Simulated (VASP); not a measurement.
# AsP (C2/m) in VASP: single point with PBEsol

Aim: the single point of AsP with PBEsol.

Everything below comes from runs of VASP 6.6.1. Logs are shortened: lines on timing, memory, paths and dates and some standing lists are left out, and cuts for length are marked.

## Step 1: The cell of the first run

The structure is monoclinic, space group C2/m (No. 12). The conventional cell has a = 11.576 Å, b = 3.555 Å, c = 4.598 Å, α = 90.00°, β = 92.82°, γ = 90.00°. P (site symmetry m) has 2 As at 2.21 Å and 1 P at 2.42 Å within 2.9 Å. As (site symmetry m) has 2 P at 2.21 Å within 2.9 Å.

## Step 2: Single point, PBEsol (strained)

The input, INCAR:

```
PREC = Accurate
ENCUT = 600
EDIFF = 1E-6
ISMEAR = 0
SIGMA = 0.05
LREAL = F
LASPH = T
NELM = 120
ALGO = Normal
ISIF = 2
LWAVE = F
LCHARG = F
GGA = PS
NBANDS = 28
GGA_COMPAT = F
```

The input, KPOINTS:

```
Automatic mesh
0
Gamma
  10 10 8
```

The input, POSCAR:

```
AsP
1.0
    5.7878459032     -1.7773730450     -0.0221498921
    5.7878459032      1.7773730450     -0.0221498921
   -0.2086217490      0.0000000000      4.5928405396
P As
2 2
Direct
    0.1001087697      0.1001087697      0.0891727952
    0.8998912303      0.8998912303      0.9108272048
    0.3723241967      0.3723241967      0.6301678258
    0.6276758033      0.6276758033      0.3698321742
```

Potentials or basis: VASP PAW PBE potentials, release 64 (P, As_d).

Started as:

```bash
cat potpaw_PBE.64/P/POTCAR potpaw_PBE.64/As_d/POTCAR > POTCAR
mpirun -np 1 vasp_std > vasp.out
```

OUTCAR:

```text
PREC = Accurate
   ENCUT = 600
   EDIFF = 1E-6
   ISMEAR = 0
   LREAL = F
   LASPH = T
   NELM = 120
   ISIF = 2
   GGA = PS

 ion  position               nearest neighbor table
   1  0.100  0.100  0.089-   4 2.21   4 2.21   2 2.42
   2  0.900  0.900  0.911-   3 2.21   3 2.21   1 2.42
   3  0.372  0.372  0.630-   2 2.21   2 2.21
   4  0.628  0.628  0.370-   1 2.21   1 2.21

  LATTYP: Found a base centered monoclinic cell.
 ALAT       =    11.5757765730
 B/A-ratio  =     0.3070848912
 C/A-ratio  =     0.3971721645
 COS(beta)  =    -0.0491991275

  Lattice vectors:

 A1 = (   5.7878459032,  -1.7773730450,  -0.0221498921)
 A2 = (   5.7878459032,   1.7773730450,  -0.0221498921)
 A3 = (  -0.2086217490,   0.0000000000,   4.5928405396)

Analysis of symmetry for initial positions (statically):
=====================================================================
 Subroutine PRICEL returns:
 Original cell was already a primitive cell.

 Routine SETGRP: Setting up the symmetry group for a
 base centered monoclinic supercell.

 Subroutine GETGRP returns: Found  4 space group operations
 (whereof  4 operations were pure point group operations)
 out of a pool of  4 trial point group operations.

The static configuration has the point symmetry C_2h.

Analysis of symmetry for dynamics (positions and initial velocities):
=====================================================================
 Subroutine PRICEL returns:
 Original cell was already a primitive cell.

 Routine SETGRP: Setting up the symmetry group for a
 base centered monoclinic supercell.

 Subroutine GETGRP returns: Found  4 space group operations
 (whereof  4 operations were pure point group operations)
 out of a pool of  4 trial point group operations.

The dynamic configuration has the point symmetry C_2h.

 Subroutine INISYM returns: Found  4 space group operations
 (whereof  4 operations are pure point group operations),
 and found     1 'primitive' translations

----------------------------------------------------------------------------------------

                                     Primitive cell

  volume of cell :      94.4782

  direct lattice vectors                    reciprocal lattice vectors
     5.787845903 -1.777373045 -0.022149892     0.086402945 -0.281314045  0.003924703
     5.787845903  1.777373045 -0.022149892     0.086402945  0.281314045  0.003924703
    -0.208621749  0.000000000  4.592840540     0.000833391  0.000000000  0.217768036

  length of vectors
     6.054643322  6.054643322  4.597576237     0.294310149  0.294310149  0.217769631

  position of ions in fractional coordinates (direct lattice)
     0.100108770  0.100108770  0.089172795
     0.899891230  0.899891230  0.910827205
     0.372324197  0.372324197  0.630167826
     0.627675803  0.627675803  0.369832174

  ion indices of the primitive-cell ions
   primitive index   ion index
                 1           1
                 2           2
                 3           3
                 4           4

----------------------------------------------------------------------------------------

 KPOINTS: Automatic mesh

Automatic generation of k-mesh.
 Grid dimensions read from file:
 generate k-points for:   10   10    8

 Generating k-lattice:

  Cartesian coordinates                     Fractional coordinates (reciprocal lattice)
     0.008640295 -0.028131404  0.000392470     0.100000000 -0.000000000  0.000000000
     0.008640295  0.028131404  0.000392470    -0.000000000  0.100000000  0.000000000
     0.000104174  0.000000000  0.027221004    -0.000000000 -0.000000000  0.125000000

  Length of vectors
     0.029431015  0.029431015  0.027221204

  Shift w.r.t. Gamma in fractional coordinates (k-lattice)
     0.000000000  0.000000000  0.000000000

 Subroutine IBZKPT returns following result:
 ===========================================

 Found    227 irreducible k-points:

 Following reciprocal coordinates:
            Coordinates               Weight
  0.000000  0.000000  0.000000      1.000000
  0.100000  0.000000 -0.000000      4.000000
  0.200000  0.000000 -0.000000      4.000000
  0.300000 -0.000000  0.000000      4.000000
  0.400000 -0.000000  0.000000      4.000000
  0.500000 -0.000000  0.000000      2.000000
[... 16 lines left out ...]
  0.300000  0.300000  0.000000      2.000000
  0.400000  0.300000  0.000000      4.000000
 [... further k-points ...]
   k-points           NKPTS =    227   k-points in BZ     NKDIM =    227   number of bands    NBANDS=     28
   number of dos      NEDOS =    301   number of ions     NIONS =      4
   total plane-waves  NPLWV =  92160
   dimension x,y,z NGX =    48 NGY =   48 NGZ =   40
   dimension x,y,z NGXF=    96 NGYF=   96 NGZF=   80
   ions per type =               2   2
   NGX,Y,Z   is equivalent  to a cutoff of  13.18, 13.18, 14.46 a.u.
   NGXF,Y,Z  is equivalent  to a cutoff of  26.36, 26.36, 28.93 a.u.
 SYSTEM =  unknown system
   PREC   = accura    normal or accurate (medium, high low for compatibility)
   ISTART =      0    job   : 0-new  1-cont  2-samecut
   ICHARG =      2    charge: 1-file 2-atom 10-const
   ISPIN  =      1    spin polarized calculation?
   LNONCOLLINEAR =      F non collinear calculations
   LSORBIT =      F    spin-orbit coupling
   LASPH  =      T    aspherical Exc in radial PAW
   ENCUT  =  600.0 eV  44.10 Ry    6.64 a.u.  12.09 12.09  9.18*2*pi/ulx,y,z
   NELM   =    120;   NELMIN=  2; NELMDL= -5     # of ELM steps
   EDIFF  = 0.1E-05   stopping-criterion for ELM
   LREAL  =      F    real-space projection
[... 7 lines left out ...]
   TEBEG  =    0.0;   TEEND  =   0.0 temperature during run
   PSTRESS=    0.0 pullay stress
   NELECT =      40.0000    total number of electrons
   NUPDOWN=      -1.0000    fix difference up-down
   EMIN   =  10.00;   EMAX   =-10.00  energy-range for DOS
   EFERMI =   0.00;   METHOD = LEGACY
   ISMEAR =     0;   SIGMA  =   0.05  broadening in eV -4-tet -1-fermi 0-gaus
   EFERMI_NEDOS =   21; number of points for ismear=-14 and -15
   IALGO  =     38    algorithm
   IMIX   =      4    mixing-type and parameters
     AMIX     =   0.40;   BMIX     =  1.00
     AMIX_MAG =   1.60;   BMIX_MAG =  1.00
  volume/ion in A,a.u.               =      23.62       159.39
  Fermi-wavevector in a.u.,A,eV,Ry     =   1.229281  2.323003 20.560182  1.511131
  Thomas-Fermi vector in A             =   2.364174
   LORBIT       =      0    0 simple, 1 ext, 2 COOP (PROOUT), +10 PAW based schemes
   GGA     = PS    functional components
   LHFCALC =     F    Hartree Fock is set to
   AEXX    =    0.0000 exact exchange contribution
   IVDW    =     0    specifies the selected vdW correction
   LEPSILON=     F    determine dielectric tensor
   LRPA    =     F    only Hartree local field effects (RPA)
 non-spin polarized calculation
 Gauss-broadening in eV      SIGMA  =   0.05
  energy-cutoff  :      600.00
  volume of cell :       94.48
 maximum number of plane-waves:      3182
   NGX = 25   NGY = 25   NGZ = 19

 number of electron      40.0000000 magnetization

 Free energy of the ion-electron system (eV)
  ---------------------------------------------------
  ext. energy  EPLUGINS =         0.00000000
  ---------------------------------------------------
  free energy    TOTEN  =       -20.16208559 eV

  energy without entropy =      -20.15971209  energy(sigma->0) =      -20.16089884

 E-fermi :   3.1920     XC(G=0):  -9.6453

 val. band max:        3.1903647066   @ k =  -0.4000   0.2000   0.3750
 cond. band min:       3.1934126786   @ k =   0.4000   0.3000   0.3750
 fundamental gap:      0.0030479720
 Fermi energy:         3.1919872681

 k-point     1 :       0.0000    0.0000    0.0000
  band No.  band energies     occupation
      1     -32.5835      2.00000
      2     -32.5834      2.00000
      3     -32.5827      2.00000
      4     -32.5813      2.00000
      5     -32.5443      2.00000
      6     -32.5427      2.00000
[... 20 lines left out ...]
     27      10.8381      0.00000
     28      10.9044      0.00000

 k-point     2 :       0.1000    0.0000   -0.0000
  band No.  band energies     occupation
      1     -32.5839      2.00000
      2     -32.5831      2.00000
      3     -32.5825      2.00000
      4     -32.5805      2.00000
      5     -32.5444      2.00000
      6     -32.5429      2.00000
[... 20 lines left out ...]
     27      10.0198      0.00000
     28      10.6409      0.00000

 k-point     3 :       0.2000    0.0000   -0.0000
  band No.  band energies     occupation
      1     -32.5845      2.00000
      2     -32.5838      2.00000
      3     -32.5808      2.00000
      4     -32.5784      2.00000
      5     -32.5449      2.00000
      6     -32.5435      2.00000
[... 20 lines left out ...]
     27       8.7685      0.00000
     28      10.1628      0.00000

 k-point     4 :       0.3000   -0.0000    0.0000
  band No.  band energies     occupation
      1     -32.5852      2.00000
      2     -32.5846      2.00000
      3     -32.5786      2.00000
      4     -32.5761      2.00000
      5     -32.5455      2.00000
      6     -32.5441      2.00000
[... 578 lines left out ...]
     27       9.6435      0.00000
     28      11.5319      0.00000

 k-point    23 :       0.3000    0.3000    0.0000
  band No.  band energies     occupation
      1     -32.5839      2.00000
      2     -32.5833      2.00000
      3     -32.5828      2.00000
      4     -32.5809      2.00000
      5     -32.5452      2.00000
      6     -32.5418      2.00000
[... 20 lines left out ...]
     27       9.0319      0.00000
     28      10.6651      0.00000

 k-point    24 :       0.4000    0.3000    0.0000
  band No.  band energies     occupation
      1     -32.5839      2.00000
      2     -32.5832      2.00000
      3     -32.5828      2.00000
      4     -32.5800      2.00000
      5     -32.5454      2.00000
      6     -32.5419      2.00000
[... 20 lines left out ...]
     27       8.9982      0.00000
     28      10.0586      0.00000

 [... further k-points ...]

------------------------ aborting loop because EDIFF is reached ----------------------------------------

  FORCE on cell =-STRESS in cart. coord.  units (eV):
  Direction    XX          YY          ZZ          XY          YZ          ZX
  --------------------------------------------------------------------------------------
  -------------------------------------------------------------------------------------
  Total       -3.2434840      1.0403699      3.8794385      0.0000000      0.0000000      1.4803932
  in kB      -55.0035760     17.6427778     65.7882053      0.0000000      0.0000000     25.1047702
  external PRESSURE =       9.4758024 kB  Pullay stress =       0.0000000 kB

 VOLUME and BASIS-vectors are now :
 -----------------------------------------------------------------------------
  energy-cutoff  :      600.00
  volume of cell :       94.48
      direct lattice vectors                 reciprocal lattice vectors
     5.787845903 -1.777373045 -0.022149892     0.086402945 -0.281314045  0.003924703
     5.787845903  1.777373045 -0.022149892     0.086402945  0.281314045  0.003924703
    -0.208621749  0.000000000  4.592840540     0.000833391  0.000000000  0.217768036

 POSITION                                       TOTAL-FORCE (eV/Angst)
 -----------------------------------------------------------------------------------
      1.14022      0.00000      0.40512        -0.960887      0.000000     -2.778122
     10.22685      0.00000      4.14342         0.960887      0.000000      2.778122
      4.17844      0.00000      2.87777         0.110412      0.000000     -2.591932
      7.18863      0.00000      1.67077        -0.110412      0.000000      2.591932
 -----------------------------------------------------------------------------------
    total drift:                                0.000000     -0.000000      0.000000

  FREE ENERGIE OF THE ION-ELECTRON SYSTEM (eV)
  ---------------------------------------------------
  free  energy   TOTEN  =       -20.1620855890 eV

  energy  without entropy=      -20.1597120919  energy(sigma->0) =      -20.16089884
```

Run time: 7.7 min. Hardware: 1 thread of Intel Xeon 6975P-C (Granite Rapids), shared host; peak memory 0.73 GiB.

What came out:

```
Free energy            : -20.1621 eV
Pressure               : 0.9 GPa
Largest force          : 2.940 eV/Å
Band gap on the k mesh : zero (bands 20 and 21 overlap by 0.59 eV)
```

Forces in eV/Å, atoms in the order of the input:
```
P   -0.961  0.000 -2.778
P    0.961  0.000  2.778
As   0.110  0.000 -2.592
As  -0.110  0.000  2.592
```

Stress tensor (GPa, compression positive):
```
-5.50  0.00  2.51
 0.00  1.76  0.00
 2.51  0.00  6.58
```

Caveat: the cell differs from its parent crystal (strained); the PAW data sets were made with another functional, which shifts forces and pressure a little.
